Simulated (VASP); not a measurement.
# LaMg3 (P4/mmm) in VASP: a series of runs

The runs below take LaMg3 through single point, with LDA.

Everything below comes from runs of VASP 6.6.1. Logs are shortened: lines on timing, memory, paths and dates and some standing lists are left out, and cuts for length are marked.

## Step 1: The cell of the first run

The structure is tetragonal, space group P4/mmm (No. 123). Conventional cell: a = 4.721 Å, b = 4.721 Å, c = 4.934 Å, α = 90.00°, β = 90.00°, γ = 90.00°. Within 4.4 Å of La (site symmetry 4/mmm) lie 12 Mg at 3.34 to 3.41 Å. Within 4.4 Å of Mg (site symmetry mmm) lie 8 Mg at 3.34 to 3.41 Å and 4 La at 3.41 Å. Mg (site symmetry 4/mmm) has 4 La at 3.34 Å and 8 Mg at 3.41 Å within 4.4 Å.

## Step 2: Single point, LDA

INCAR reads:

```
PREC = Accurate
ENCUT = 520
EDIFF = 1E-7
ISMEAR = 1
SIGMA = 0.15
LREAL = F
LASPH = T
NELM = 60
ALGO = Normal
ISIF = 2
LWAVE = F
LCHARG = F
NBANDS = 16
```

KPOINTS reads:

```
Automatic mesh
0
Gamma
  5 5 5
```

POSCAR reads:

```
LaMg3
1.0
    4.7207550389      0.0000000000      0.0000000000
    0.0000000000      4.7207550389      0.0000000000
    0.0000000000      0.0000000000      4.9335293311
La Mg
1 3
Direct
    0.0000000000      0.0000000000      0.0000000000
    0.5000000000      0.0000000000      0.5000000000
    0.5000000000      0.5000000000      0.0000000000
    0.0000000000      0.5000000000      0.5000000000
```

Potentials or basis: VASP PAW LDA potentials, release 64 (La, Mg).

On the command line:

```bash
cat potpaw_LDA.64/La/POTCAR potpaw_LDA.64/Mg/POTCAR > POTCAR
mpirun -np 1 vasp_std > vasp.out
```

OUTCAR:

```text
PREC = Accurate
   ENCUT = 520
   EDIFF = 1E-7
   ISMEAR = 1
   LREAL = F
   LASPH = T
   NELM = 60
   ISIF = 2

 ion  position               nearest neighbor table
   1  0.000  0.000  0.000-   3 3.34   3 3.34   3 3.34   3 3.34   4 3.41   2 3.41   4 3.41   4 3.41
                             2 3.41   4 3.41   2 3.41   2 3.41
   2  0.500  0.000  0.500-   4 3.34   4 3.34   4 3.34   4 3.34   3 3.41   3 3.41   3 3.41   3 3.41
                             1 3.41   1 3.41   1 3.41   1 3.41
   3  0.500  0.500  0.000-   1 3.34   1 3.34   1 3.34   1 3.34   4 3.41   2 3.41   2 3.41   2 3.41
                             4 3.41   4 3.41   4 3.41   2 3.41
   4  0.000  0.500  0.500-   2 3.34   2 3.34   2 3.34   2 3.34   3 3.41   1 3.41   1 3.41   1 3.41
                             3 3.41   3 3.41   3 3.41   1 3.41

  LATTYP: Found a simple tetragonal cell.
 ALAT       =     4.7207550389
 C/A-ratio  =     1.0450720892

  Lattice vectors:

 A1 = (   4.7207550389,   0.0000000000,   0.0000000000)
 A2 = (   0.0000000000,   4.7207550389,   0.0000000000)
 A3 = (   0.0000000000,   0.0000000000,   4.9335293311)

Analysis of symmetry for initial positions (statically):
=====================================================================
 Subroutine PRICEL returns:
 Original cell was already a primitive cell.

 Routine SETGRP: Setting up the symmetry group for a
 simple tetragonal supercell.

 Subroutine GETGRP returns: Found 16 space group operations
 (whereof 16 operations were pure point group operations)
 out of a pool of 16 trial point group operations.

The static configuration has the point symmetry D_4h.

Analysis of symmetry for dynamics (positions and initial velocities):
=====================================================================
 Subroutine PRICEL returns:
 Original cell was already a primitive cell.

 Routine SETGRP: Setting up the symmetry group for a
 simple tetragonal supercell.

 Subroutine GETGRP returns: Found 16 space group operations
 (whereof 16 operations were pure point group operations)
 out of a pool of 16 trial point group operations.

The dynamic configuration has the point symmetry D_4h.

 Subroutine INISYM returns: Found 16 space group operations
 (whereof 16 operations are pure point group operations),
 and found     1 'primitive' translations

----------------------------------------------------------------------------------------

[... 90 lines left out ...]
   LREAL  =      F    real-space projection
   EDIFFG = 0.1E-05   stopping-criterion for IOM
   NSW    =      0    number of steps for IOM
   IBRION =     -1    ionic relax: 0-MD 1-quasi-New 2-CG
   NFREE  =      0    steps in history (QN), initial steepest desc. (CG)
   ISIF   =      2    stress and relaxation
   ISYM   =      2    0-nonsym 1-usesym 2-fastsym
   POTIM  = 0.5000    time-step for ionic-motion
   TEBEG  =    0.0;   TEEND  =   0.0 temperature during run
   PSTRESS=    0.0 pullay stress
   NELECT =      17.0000    total number of electrons
   NUPDOWN=      -1.0000    fix difference up-down
   EMIN   =  10.00;   EMAX   =-10.00  energy-range for DOS
   EFERMI =   0.00;   METHOD = LEGACY
   ISMEAR =     1;   SIGMA  =   0.15  broadening in eV -4-tet -1-fermi 0-gaus
   EFERMI_NEDOS =   21; number of points for ismear=-14 and -15
   IALGO  =     38    algorithm
   IMIX   =      4    mixing-type and parameters
     AMIX     =   0.40;   BMIX     =  1.00
     AMIX_MAG =   1.60;   BMIX_MAG =  1.00
  volume/ion in A,a.u.               =      27.49       185.49
  Fermi-wavevector in a.u.,A,eV,Ry     =   0.878680  1.660465 10.504775  0.772079
  Thomas-Fermi vector in A             =   1.998800
   LORBIT       =      0    0 simple, 1 ext, 2 COOP (PROOUT), +10 PAW based schemes
   GGA     = CA    functional components
   LHFCALC =     F    Hartree Fock is set to
   AEXX    =    0.0000 exact exchange contribution
   IVDW    =     0    specifies the selected vdW correction
   LEPSILON=     F    determine dielectric tensor
   LRPA    =     F    only Hartree local field effects (RPA)
 non-spin polarized calculation
 Methfessel and Paxton  Order N= 1 SIGMA  =   0.15
  energy-cutoff  :      520.00
  volume of cell :      109.95
 maximum number of plane-waves:      2987
 NGX is ok and might be reduce to    36
   NGX = 17   NGY = 17   NGZ = 19

 number of electron      17.0000001 magnetization

 Free energy of the ion-electron system (eV)
  ---------------------------------------------------
  ext. energy  EPLUGINS =         0.00000000
  ---------------------------------------------------
  free energy    TOTEN  =       -11.15072888 eV

  energy without entropy =      -11.15494341  energy(sigma->0) =      -11.15213373

 E-fermi :   3.8063     XC(G=0):  -8.9227

 val. band max:        3.7801764449   @ k =   0.0000   0.0000   0.4000
 cond. band min:       3.8432469921   @ k =   0.2000   0.2000   0.0000
 fundamental gap:      0.0630705472
 Fermi energy:         3.8063211346

 k-point     1 :       0.0000    0.0000    0.0000
  band No.  band energies     occupation
      1     -28.8394      2.00000
      2     -12.5771      2.00000
      3     -12.5589      2.00000
      4     -12.5589      2.00000
      5      -1.7387      2.00000
      6       2.4991      2.00000
[... 319 lines left out ...]
      3     -12.6384      2.00000
      4     -12.6201      2.00000
      5       0.9361      2.00000
      6       1.6199      2.00000
[... 8 lines left out ...]
     15       5.5248     -0.00000
     16       5.5364     -0.00000

------------------------ aborting loop because EDIFF is reached ----------------------------------------

  FORCE on cell =-STRESS in cart. coord.  units (eV):
  Direction    XX          YY          ZZ          XY          YZ          ZX
  --------------------------------------------------------------------------------------
  -------------------------------------------------------------------------------------
  Total       -1.3200405     -1.3200405     -1.4259715      0.0000000      0.0000000     -0.0000000
  in kB      -19.2361081    -19.2361081    -20.7797725      0.0000000      0.0000000     -0.0000000
  external PRESSURE =     -19.7506629 kB  Pullay stress =       0.0000000 kB

 VOLUME and BASIS-vectors are now :
 -----------------------------------------------------------------------------
  energy-cutoff  :      520.00
  volume of cell :      109.95
      direct lattice vectors                 reciprocal lattice vectors
     4.720755039  0.000000000  0.000000000     0.211830521  0.000000000  0.000000000
     0.000000000  4.720755039  0.000000000     0.000000000  0.211830521  0.000000000
     0.000000000  0.000000000  4.933529331     0.000000000  0.000000000  0.202694650

 POSITION                                       TOTAL-FORCE (eV/Angst)
 -----------------------------------------------------------------------------------
      0.00000      0.00000      0.00000         0.000000      0.000000      0.000000
      2.36038      0.00000      2.46676         0.000000      0.000000      0.000000
      2.36038      2.36038      0.00000         0.000000      0.000000      0.000000
      0.00000      2.36038      2.46676         0.000000      0.000000      0.000000
 -----------------------------------------------------------------------------------
    total drift:                                0.000000     -0.000000     -0.000000

  FREE ENERGIE OF THE ION-ELECTRON SYSTEM (eV)
  ---------------------------------------------------
  free  energy   TOTEN  =       -11.1507288834 eV

  energy  without entropy=      -11.1549434085  energy(sigma->0) =      -11.15213373
```

Wall time 40 s (1 thread of Intel Xeon Platinum 8259CL at 2.50GHz (Skylake/Cascade Lake), shared host); peak memory 0.2 GiB.

What came out:

- Free energy: -11.1507 eV
- Pressure: -2.0 GPa

Caveat: spin-orbit coupling is left out, which moves the levels of the heavy elements.

## Step 3: Single point, LDA

This run uses another cell than the first one, of 28.05 Å³/atom, 1.020 times its volume.

INCAR reads:

```
SYSTEM = LaMg3
PREC     = Accurate       ! precision mode
ENCUT    = 520            ! plane-wave cutoff, eV
EDIFF    = 1E-6           ! SCF threshold, eV
ISMEAR   = 1              ! smearing method
SIGMA    = 0.15           ! smearing width, eV
LREAL    = .False.        ! projectors in reciprocal space
LASPH    = .True.         ! aspherical terms in the spheres
NELM     = 60             ! most SCF steps
ALGO     = Normal         ! electronic algorithm
ISIF     = 2              ! what is computed and relaxed
LWAVE    = .False.        ! write WAVECAR
LCHARG   = .True.         ! write CHGCAR
LELF     = .True.         ! ELF
LVHAR    = .True.       
NBANDS   = 16             ! bands
```

KPOINTS reads:

```
Automatic mesh
0
Gamma
  5 5 5
  0 0 0
```

POSCAR reads:

```
LaMg3
1.0
    4.7526530000      0.0000000000      0.0000000000
    0.0000000000      4.7526530000      0.0000000000
    0.0000000000      0.0000000000      4.9668650000
La Mg
1 3
Direct
    0.0000000000      0.0000000000      0.0000000000
    0.5000000000      0.0000000000      0.5000000000
    0.5000000000      0.5000000000      0.0000000000
    0.0000000000      0.5000000000      0.5000000000
```

Potentials or basis: VASP PAW LDA potentials, release 64 (La, Mg).

On the command line:

```bash
cat potpaw_LDA.64/La/POTCAR potpaw_LDA.64/Mg/POTCAR > POTCAR
mpirun -np 1 vasp_std > vasp.out
```

It took 36 s on 1 thread of Intel Xeon Platinum 8259CL at 2.50GHz (Skylake/Cascade Lake), shared host; peak memory 0.21 GiB.

Results (log left out):

| Item | Value |
| --- | --- |
| Free energy | -11.1188 eV |
| Pressure | -2.6 GPa |

Stress tensor (GPa, compression positive):
```
-2.56  0.00  0.00
 0.00 -2.56  0.00
 0.00  0.00 -2.68
```

Levels at points of the mesh, in eV from the Fermi level:
```
           k point  band 5  band 6  band 7  band 8  band 9  band 10  band 11  band 12
(0.00, 0.00, 0.00)   -5.49   -1.28   -1.06    0.39    0.72     0.72     1.45     1.46
```

Caveat: spin-orbit coupling is left out, which moves the levels of the heavy elements.

(Continued in part 2 of 2.)
